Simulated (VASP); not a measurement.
## YSi2Ni2: how cutoff and mesh change the relaxed cell

How far does the relaxed cell of YSi2Ni2 depend on cutoff and k mesh? The starting structure is a measured crystal structure from the Crystallography Open Database. The first relaxation on each setting starts from this cell expanded by 3 % in volume.

Method: Kohn-Sham DFT with plane waves and PAW; PBEsol, in VASP 6.6.1.

### Step 1. Starting point

Symmetry: I4/mmm, No. 139, tetragonal system. Conventional cell: a = 3.959 Å, b = 3.959 Å, c = 9.550 Å, α = 90.00°, β = 90.00°, γ = 90.00°. Nearest to Y lie 10 Si at 3.06 to 3.53 Å and 8 Ni at 3.10 Å. Nearest to Ni lie 4 Si at 2.29 Å and 4 Ni at 2.80 Å and 4 Y at 3.10 Å. Si has 4 Ni at 2.29 Å and 1 Si at 2.48 Å and 5 Y at 3.06 to 3.53 Å nearest. Farther neighbours are not listed.

Structure file:

```cif
data_structure
_symmetry_space_group_name_H-M 'I4/mmm'
_symmetry_Int_Tables_number 139
_cell_length_a 3.9590
_cell_length_b 3.9590
_cell_length_c 9.5500
_cell_angle_alpha 90.000
_cell_angle_beta 90.000
_cell_angle_gamma 90.000
_cell_volume 149.68
loop_
_atom_site_label
_atom_site_type_symbol
_atom_site_symmetry_multiplicity
_atom_site_Wyckoff_symbol
_atom_site_fract_x
_atom_site_fract_y
_atom_site_fract_z
_atom_site_occupancy
Y1 Y 2 a 0.00000 0.00000 0.00000 1
Ni1 Ni 4 d 0.00000 0.50000 0.75000 1
Si1 Si 4 e 0.00000 0.00000 0.63000 1
```

### Step 2. Reference relaxation

This run starts from the cell of an earlier relaxation, which isn't shown; the restart sets up the plane waves anew.

Contents of INCAR:

```
SYSTEM = YSi2Ni2
PREC = Accurate
ENCUT = 450
EDIFF = 1E-06
NELM = 100
ISMEAR = 1
SIGMA = 0.15
LREAL = .FALSE.
ALGO = Normal
GGA = PS
NBANDS = 30
ISPIN = 2
MAGMOM = 0 1 1 0 0
LASPH = .TRUE.
LMAXMIX = 4
LORBIT = 11
LWAVE = .FALSE.
LCHARG = .FALSE.
KPAR = 8
IBRION = 2
NSW = 50
ISIF = 3
EDIFFG = -0.006
```

Contents of POSCAR:

```
YSi2Ni2
1.0
    0.0000000000     -3.9228071839      0.0000000000
   -3.9228071839      0.0000000000      0.0000000000
    1.9614035920     -1.9614035920     -4.7307473705
Y Ni Si
1 2 2
Direct
    0.0000000000      0.0000000000      0.0000000000
    0.2500000000      0.2500000000      0.5000000000
    0.7500000000      0.7500000000      0.5000000000
    0.6272164186      0.3727835814      0.7455671629
    0.3727835814      0.6272164186      0.2544328371
```

Contents of KPOINTS:

```
Automatic mesh
0
Gamma
8 8 8
0 0 0
```

Potentials, in the order of the species: Y_sv, Ni and Si (PBE family, release 64).

On the command line:

```
mpirun -np 8 vasp_std
```

What it wrote:

```text
[banner, memory and clock lines left out]
running    8 mpi-ranks, on    1 nodes
 distrk:  each k-point on    1 cores,    8 groups
 distr:  one band on    1 cores,    1 groups

 POSCAR found type information on POSCAR Y NiSi
 POSCAR found :  3 types and       5 ions
|                                                                             |
|           W    W    AA    RRRRR   N    N  II  N    N   GGGG   !!!           |
|           W    W   A  A   R    R  NN   N  II  NN   N  G    G  !!!           |
|           W    W  A    A  R    R  N N  N  II  N N  N  G       !!!           |
|           W WW W  AAAAAA  RRRRR   N  N N  II  N  N N  G  GGG   !            |
|           WW  WW  A    A  R   R   N   NN  II  N   NN  G    G                |
|           W    W  A    A  R    R  N    N  II  N    N   GGGG   !!!           |
|                                                                             |
|     For optimal performance we recommend to set                             |
|       NCORE = 2 up to number-of-cores-per-socket                            |
|     NCORE specifies how many cores store one orbital (NPAR=cpu/NCORE).      |
|     This setting can greatly improve the performance of VASP for DFT.       |
|     The default, NCORE=1 might be grossly inefficient on modern             |
|     multi-core architectures or massively parallel machines. Do your        |
|     Unfortunately you need to use the default for GW and RPA                |
|     calculations (for HF NCORE is supported but not extensively tested      |
|     yet).                                                                   |
|                                                                             |

|                                                                             |
|               ----> ADVICE to this user running VASP <----                  |
|                                                                             |
|     You enforced a specific xc type in the INCAR file but a different       |
|     [... a line on the potential file left out ...]
|     I HOPE YOU KNOW WHAT YOU ARE DOING!                                     |
|                                                                             |

 LDA part: xc-table for (Slater+PW92), standard interpolation
 POSCAR, INCAR and KPOINTS ok, starting setup
 FFT: planning ... GRIDC
 FFT: planning ... GRID_SOFT
 FFT: planning ... GRID
 WAVECAR not read
 entering main loop
       N       E                     dE             d eps       ncg     rms          rms(c)
DAV:   1     0.222314420331E+03    0.22231E+03   -0.15833E+04  7080   0.128E+03
DAV:   2    -0.237709679612E+02   -0.24609E+03   -0.23485E+03  7260   0.310E+02
DAV:   3    -0.392392139847E+02   -0.15468E+02   -0.14991E+02  8586   0.831E+01
DAV:   4    -0.399180232709E+02   -0.67881E+00   -0.67423E+00 10648   0.147E+01
DAV:   5    -0.399299391462E+02   -0.11916E-01   -0.11910E-01  8768   0.184E+00    0.418E+01
DAV:   6    -0.492225621100E+02   -0.92926E+01   -0.88825E+01  8500   0.143E+02    0.372E+01
DAV:   7    -0.351240894197E+02    0.14098E+02   -0.36510E+01  9038   0.944E+01    0.162E+01
DAV:   8    -0.359438858251E+02   -0.81980E+00   -0.65853E+00 11216   0.257E+01    0.157E+01
DAV:   9    -0.352039584072E+02    0.73993E+00   -0.33045E+00  9114   0.252E+01    0.487E+00
DAV:  10    -0.352369052444E+02   -0.32947E-01   -0.16739E-01  9766   0.420E+00    0.260E+00
DAV:  11    -0.352268670271E+02    0.10038E-01   -0.27726E-02  9844   0.222E+00    0.125E+00
DAV:  12    -0.352263092521E+02    0.55778E-03   -0.42183E-03  9602   0.426E-01    0.611E-01
DAV:  13    -0.352247994081E+02    0.15098E-02   -0.16764E-03 10820   0.532E-01    0.221E-01
DAV:  14    -0.352247441359E+02    0.55272E-04   -0.44637E-04 10690   0.199E-01    0.118E-01
DAV:  15    -0.352246923040E+02    0.51832E-04   -0.10052E-04 10504   0.134E-01    0.392E-02
DAV:  16    -0.352246929432E+02   -0.63914E-06   -0.17609E-05  9496   0.251E-02    0.258E-02
DAV:  17    -0.352246906981E+02    0.22450E-05   -0.39679E-06  7186   0.285E-02    0.620E-03
DAV:  18    -0.352246908704E+02   -0.17226E-06   -0.84969E-07  4790   0.776E-03
   1 F= -.35224691E+02 E0= -.35224832E+02  d E =-.352247E+02  mag=     0.0001
[...]
2 F= -.35224603E+02 E0= -.35224762E+02  d E =0.883313E-04  mag=     0.0000
[...]
3 F= -.35224717E+02 E0= -.35224857E+02  d E =-.264778E-04  mag=    -0.0000
[...]
4 F= -.35224706E+02 E0= -.35224845E+02  d E =-.156158E-04  mag=    -0.0000
 curvature:  -0.02 expect dE=-0.645E-06 dE for cont linesearch -0.539E-06
 ZBRENT: interpolating
 opt :   0.0893  next Energy=   -35.224708 (dE=-0.170E-04)
 bond charge predicted
       N       E                     dE             d eps       ncg     rms          rms(c)
DAV:   1    -0.352247096792E+02   -0.25477E-05   -0.44604E-05  8132   0.801E-02    0.270E-02
DAV:   2    -0.352247273035E+02   -0.17624E-04   -0.13457E-04  8636   0.181E-01    0.440E-02
DAV:   3    -0.352247030134E+02    0.24290E-04   -0.67193E-05  8602   0.132E-01    0.491E-03
DAV:   4    -0.352247027956E+02    0.21785E-06   -0.18450E-06  6848   0.734E-03
   5 F= -.35224703E+02 E0= -.35224843E+02  d E =-.119252E-04  mag=     0.0000
 curvature:  -0.04 expect dE=-0.584E-06 dE for cont linesearch -0.485E-06
 trial: gam=-0.15701 g(F)=  0.277E-05 g(S)=  0.103E-04 ort = 0.518E-04 (trialstep = 0.818E+00)
 search vector abs. value=  0.289E-05
 reached required accuracy - stopping structural energy minimisation
```

Wall time 2.3 min (8 MPI ranks of AMD EPYC 7R43, shared host); peak memory 2.7 GiB; 18 min of CPU time.

The logs omit lines about the potential files and the build; timing stands in the text.

Parts of OUTCAR (step 2):

```text
ion  position               nearest neighbor table
   1  0.000  0.000  0.000-   4 3.02   5 3.02   4 3.02   5 3.02   4 3.02   5 3.02   5 3.02   4 3.02
                             2 3.07   3 3.07   2 3.07   3 3.07   3 3.07   2 3.07   3 3.07   2 3.07
   2  0.250  0.250  0.500-   5 2.28   4 2.28   4 2.28   5 2.28   3 2.77   3 2.77   3 2.77   3 2.77
                             1 3.07   1 3.07   1 3.07   1 3.07
   3  0.750  0.750  0.500-   5 2.28   4 2.28   4 2.28   5 2.28   2 2.77   2 2.77   2 2.77   2 2.77
                             1 3.07   1 3.07   1 3.07   1 3.07
   4  0.627  0.373  0.746-   2 2.28   3 2.28   3 2.28   2 2.28   5 2.41   1 3.02   1 3.02   1 3.02
                             1 3.02   1 3.53
   5  0.373  0.627  0.254-   2 2.28   3 2.28   3 2.28   2 2.28   4 2.41   1 3.02   1 3.02   1 3.02
                             1 3.02   1 3.53

  LATTYP: Found a body centered tetragonal cell.
 ALAT       =     3.9228071839
 C/A-ratio  =     2.4119193979

 Subroutine GETGRP returns: Found 16 space group operations
 (whereof 16 operations were pure point group operations)

The static configuration has the point symmetry D_4h.

 Found     59 irreducible k-points:

   k-points           NKPTS =     59   k-points in BZ     NKDIM =     59   number of bands    NBANDS=     30

   dimension x,y,z NGX =    28 NGY =   28 NGZ =   40
   dimension x,y,z NGXF=    56 NGYF=   56 NGZF=   80

   ENCUT  =  450.0 eV  33.07 Ry    5.75 a.u.   6.79  6.79  9.49*2*pi/ulx,y,z

   NELECT =      39.0000    total number of electrons

 k-points in reciprocal lattice and weights: Automatic mesh
   0.00000000  0.00000000  0.00000000       0.002
   0.12500000  0.00000000 -0.00000000       0.016
   0.25000000  0.00000000 -0.00000000       0.016
   0.37500000  0.00000000  0.00000000       0.016
   0.50000000  0.00000000 -0.00000000       0.008
   0.12500000  0.12500000  0.00000000       0.008
   0.25000000  0.12500000 -0.00000000       0.031
   0.37500000  0.12500000  0.00000000       0.031
   0.50000000  0.12500000  0.00000000       0.031
[...]
-0.12500000  0.12500000  0.37500000       0.008
   0.00000000  0.00000000  0.50000000       0.002

 average (electrostatic) potential at core
       1 -31.7323       2 -83.2846       3 -83.2846       4 -80.6433       5 -80.6433

 E-fermi :   7.9463

 spin component 1
 k-point     1 :       0.0000    0.0000    0.0000
  band No.  band energies     occupation
    ...
     16       6.4837      1.00000
     17       6.6750      1.00000
     18       6.6750      1.00000
     19       7.1096      1.00000
     20       7.4295      1.00001
     21       9.8725     -0.00000
     22       9.8725     -0.00000
     23      11.0635      0.00000
     24      11.6174      0.00000
     25      12.6378      0.00000
    ...

 k-point     2 :       0.1250    0.0000   -0.0000
  band No.  band energies     occupation
    ...
     16       6.4193      1.00000
     17       6.4636      1.00000
     18       6.5543      1.00000
     19       7.3907      1.00000
     20       7.4455      1.00001
     21       9.2817     -0.00000
     22       9.8010     -0.00000
     23      11.9259      0.00000
     24      12.0236      0.00000
     25      12.3713      0.00000
    ...

 k-point     3 :       0.2500    0.0000   -0.0000
  band No.  band energies     occupation
    ...
     16       6.2310      1.00000
     17       6.2590      1.00000
     18       6.6469      1.00000
     19       7.5186      1.00021
     20       7.9024      0.73637
     21       8.8452     -0.00000
     22      10.1241     -0.00000
     23      11.3435      0.00000
     24      12.9000      0.00000
     25      12.9019      0.00000
    ...

 k-point     4 :       0.3750    0.0000    0.0000
  band No.  band energies     occupation
    ...
     15       5.9183      1.00000
     16       5.9773      1.00000
     17       6.1823      1.00000
     18       6.5938      1.00000
     19       7.8321      0.97954
     20       8.2865     -0.00306
     21       9.4529     -0.00000
     22      10.4906     -0.00000
     23      11.0738      0.00000
     24      11.8205      0.00000
    ...

 k-point     5 :       0.5000    0.0000   -0.0000
  band No.  band energies     occupation
    ...
     15       5.7814      1.00000
     16       5.8076      1.00000
     17       6.1614      1.00000
     18       6.5444      1.00000
     19       7.7350      1.03145
     20       9.3308     -0.00000
     21       9.5293     -0.00000
     22      10.5358     -0.00000
     23      10.5917     -0.00000
     24      11.8862      0.00000
    ...

 k-point     6 :       0.1250    0.1250    0.0000
  band No.  band energies     occupation
    ...
     16       6.3481      1.00000
     17       6.3587      1.00000
     18       6.6188      1.00000
     19       7.2569      1.00000
     20       7.4134      1.00000
     21       8.5595     -0.00000
     22      10.5679     -0.00000
     23      11.7837      0.00000
     24      12.0349      0.00000
     25      12.6960      0.00000
    ...

  Total       -0.0215304     -0.0215304     -0.0118424      0.0000000     -0.0000000      0.0000000
  in kB       -0.4739612     -0.4739612     -0.2606933      0.0000000     -0.0000000      0.0000000
  external PRESSURE =      -0.4028719 kB  Pullay stress =       0.0000000 kB

  energy-cutoff  :      450.00
  volume of cell :       72.78
      direct lattice vectors                 reciprocal lattice vectors
     0.000000000 -3.922487404  0.000000000    -0.000000000 -0.254940271  0.105699371
    -3.922487404  0.000000000 -0.000000000    -0.254940271 -0.000000000 -0.105699371
     1.961243702 -1.961243702 -4.730397108     0.000000000 -0.000000000 -0.211398742

 POSITION                                       TOTAL-FORCE (eV/Angst)
 -----------------------------------------------------------------------------------
      1.96124     -1.96124     -4.73040        -0.000000      0.000000      0.000000
      0.00000     -1.96124     -2.36520        -0.000000     -0.000000      0.000000
     -1.96124     -3.92249     -2.36520         0.000000      0.000000     -0.000000
      0.00000     -3.92249     -3.52685         0.000000     -0.000000     -0.005359
     -1.96124     -1.96124     -1.20355        -0.000000      0.000000      0.005359
 -----------------------------------------------------------------------------------
    total drift:                               -0.000000     -0.000000      0.000000

  FREE ENERGIE OF THE ION-ELECTRON SYSTEM (eV)
  ---------------------------------------------------
  free  energy   TOTEN  =       -35.2247027956 eV

  energy  without entropy=      -35.2251240193  energy(sigma->0) =      -35.22484320

 reached required accuracy - stopping structural energy minimisation

 total charge
# of ion       s       p       d       f       tot
--------------------------------------------------
    1        2.174   6.408   1.071   0.045   9.697
    2        0.508   0.594   8.441   0.000   9.542
    3        0.508   0.594   8.441   0.000   9.542
    4        0.752   0.937   0.000   0.000   1.689
    5        0.752   0.937   0.000   0.000   1.689
--------------------------------------------------
tot          4.693   9.470  17.953   0.045  32.161

 magnetization (x)
# of ion       s       p       d       f       tot
--------------------------------------------------
    1        0.000   0.000  -0.000   0.000   0.000
    2        0.000   0.000   0.000   0.000   0.000
    3        0.000   0.000   0.000   0.000   0.000
    4       -0.000   0.000   0.000   0.000   0.000
    5       -0.000   0.000   0.000   0.000   0.000
--------------------------------------------------
tot          0.000   0.000   0.000   0.000   0.000

[... 2 further parts left out ...]
```

The moments of the start collapse, so the state is non-magnetic; other starts or orders were not tried. The PAW data sets were made with PBE, which is usual practice but a small mismatch for other functionals. The run keeps the 16 symmetry operations of its start, so it cannot find a distortion of lower symmetry.

The reference relaxation ends at 14.556 Å³ an atom.

### Step 3. Relaxation with a cutoff of 270 eV

Against step 2 the input has ENCUT = 270. This run starts from the cell of an earlier relaxation, which isn't shown; the restart sets up the plane waves anew.

Edit INCAR of step 2 so:

```diff
@@ -2,3 +2,3 @@
 PREC = Accurate
-ENCUT = 450
+ENCUT = 270
 EDIFF = 1E-06
```

Contents of POSCAR:

```
YSi2Ni2
1.0
    0.0000000000     -3.9162821208      0.0000000000
   -3.9162821208      0.0000000000      0.0000000000
    1.9581410604     -1.9581410604     -4.7238993341
Y Ni Si
1 2 2
Direct
    0.0000000000      0.0000000000      0.0000000000
    0.2500000000      0.2500000000      0.5000000000
    0.7500000000      0.7500000000      0.5000000000
    0.6270786704      0.3729213296      0.7458426592
    0.3729213296      0.6270786704      0.2541573408
```

KPOINTS is that of step 2.

On the command line:

```
mpirun -np 8 vasp_std
```

What it wrote:

```text
[banner, memory and clock lines left out]
running    8 mpi-ranks, on    1 nodes
[...]
[... a notice as in an earlier step ...]

 [... a notice as in an earlier step ...]

 LDA part: xc-table for (Slater+PW92), standard interpolation
 POSCAR, INCAR and KPOINTS ok, starting setup
[...]
entering main loop
       N       E                     dE             d eps       ncg     rms          rms(c)
DAV:   1     0.155520591221E+03    0.15552E+03   -0.11320E+04  7080   0.847E+02
DAV:   2    -0.299204762593E+02   -0.18544E+03   -0.17669E+03  7602   0.240E+02
DAV:   3    -0.395471962348E+02   -0.96267E+01   -0.94198E+01  8594   0.577E+01
DAV:   4    -0.398960774525E+02   -0.34888E+00   -0.34740E+00 10250   0.102E+01
[...]
DAV:  16    -0.352002515424E+02    0.11564E-06   -0.12456E-05  9430   0.209E-02    0.199E-02
DAV:  17    -0.352002502157E+02    0.13267E-05   -0.27125E-06  5948   0.211E-02    0.497E-03
DAV:  18    -0.352002503405E+02   -0.12482E-06   -0.44442E-07  4508   0.589E-03
   1 F= -.35200250E+02 E0= -.35200411E+02  d E =-.352003E+02  mag=     0.0001
[... from here on, the cycles between the ionic steps are left out ...]
   2 F= -.35199728E+02 E0= -.35199968E+02  d E =0.522214E-03  mag=    -0.0000
   3 F= -.35201003E+02 E0= -.35201197E+02  d E =-.752651E-03  mag=     0.0000
   4 F= -.35201002E+02 E0= -.35201195E+02  d E =-.751665E-03  mag=     0.0000
   5 F= -.35200995E+02 E0= -.35201184E+02  d E =-.744197E-03  mag=     0.0000
   6 F= -.35200996E+02 E0= -.35201190E+02  d E =-.746154E-03  mag=    -0.0000
   7 F= -.35201000E+02 E0= -.35201195E+02  d E =-.749705E-03  mag=    -0.0000
   8 F= -.35201024E+02 E0= -.35201222E+02  d E =-.236242E-04  mag=     0.0000
   9 F= -.35201028E+02 E0= -.35201229E+02  d E =-.277845E-04  mag=     0.0000
[...]
reached required accuracy - stopping structural energy minimisation
```

Wall time 2.1 min (8 MPI ranks); peak memory 1.8 GiB.

From OUTCAR (step 3):

```text
  Total       -0.0292322     -0.0292322      0.0027744      0.0000000      0.0000000      0.0000000
  in kB       -0.6494491     -0.6494491      0.0616384      0.0000000      0.0000000      0.0000000
  external PRESSURE =      -0.4124199 kB  Pullay stress =       0.0000000 kB

 POSITION                                       TOTAL-FORCE (eV/Angst)
 -----------------------------------------------------------------------------------
     -0.00000     -0.00000      0.00000        -0.000000      0.000000      0.000000
      0.00000     -1.95472     -2.35922         0.000000     -0.000000      0.000000
     -1.95472     -3.90944     -2.35922        -0.000000     -0.000000     -0.000000
      0.00000     -3.90944     -3.52076        -0.000000      0.000000      0.005130
     -1.95472     -1.95472     -1.19767        -0.000000      0.000000     -0.005130
 -----------------------------------------------------------------------------------
    total drift:                               -0.000000     -0.000000      0.000000

  FREE ENERGIE OF THE ION-ELECTRON SYSTEM (eV)
  ---------------------------------------------------
  free  energy   TOTEN  =       -35.2010278300 eV

  energy  without entropy=      -35.2016305661  energy(sigma->0) =      -35.20122874

 magnetization (x)
# of ion       s       p       d       f       tot
--------------------------------------------------
    1        0.000  -0.000  -0.000  -0.000  -0.000
    2        0.000   0.000   0.000   0.000   0.000
    3        0.000   0.000   0.000   0.000   0.000
    4       -0.000   0.000   0.000   0.000  -0.000
    5       -0.000   0.000   0.000   0.000  -0.000
--------------------------------------------------
tot          0.000  -0.000   0.000  -0.000   0.000

[... 2 parts as in an earlier step ...]

[... 2 further parts left out ...]
[key lines of the parts left out:]
E-fermi :   8.0461
```

The log as kept lacks single lines of electronic cycles.

Logs of long relaxations may skip ionic steps without a mark.

With a cutoff of 270 eV the cell ends at 14.423 Å³ an atom, -0.92 % from the reference.

[end of part 1 of 2]

[Lines on the potential files, build, host, timing and source positions are cut from VASP's logs without a mark.]

[Logs are printed without paths, hosts, clocks, repeated set-up lines and the standing remarks that a program may print on its own settings, such as how far it seeks lower states.]

[Hosts, paths, dates, database ids (printed as entryN), source tags and the programs' standing remarks are cut or masked in the printed files.]
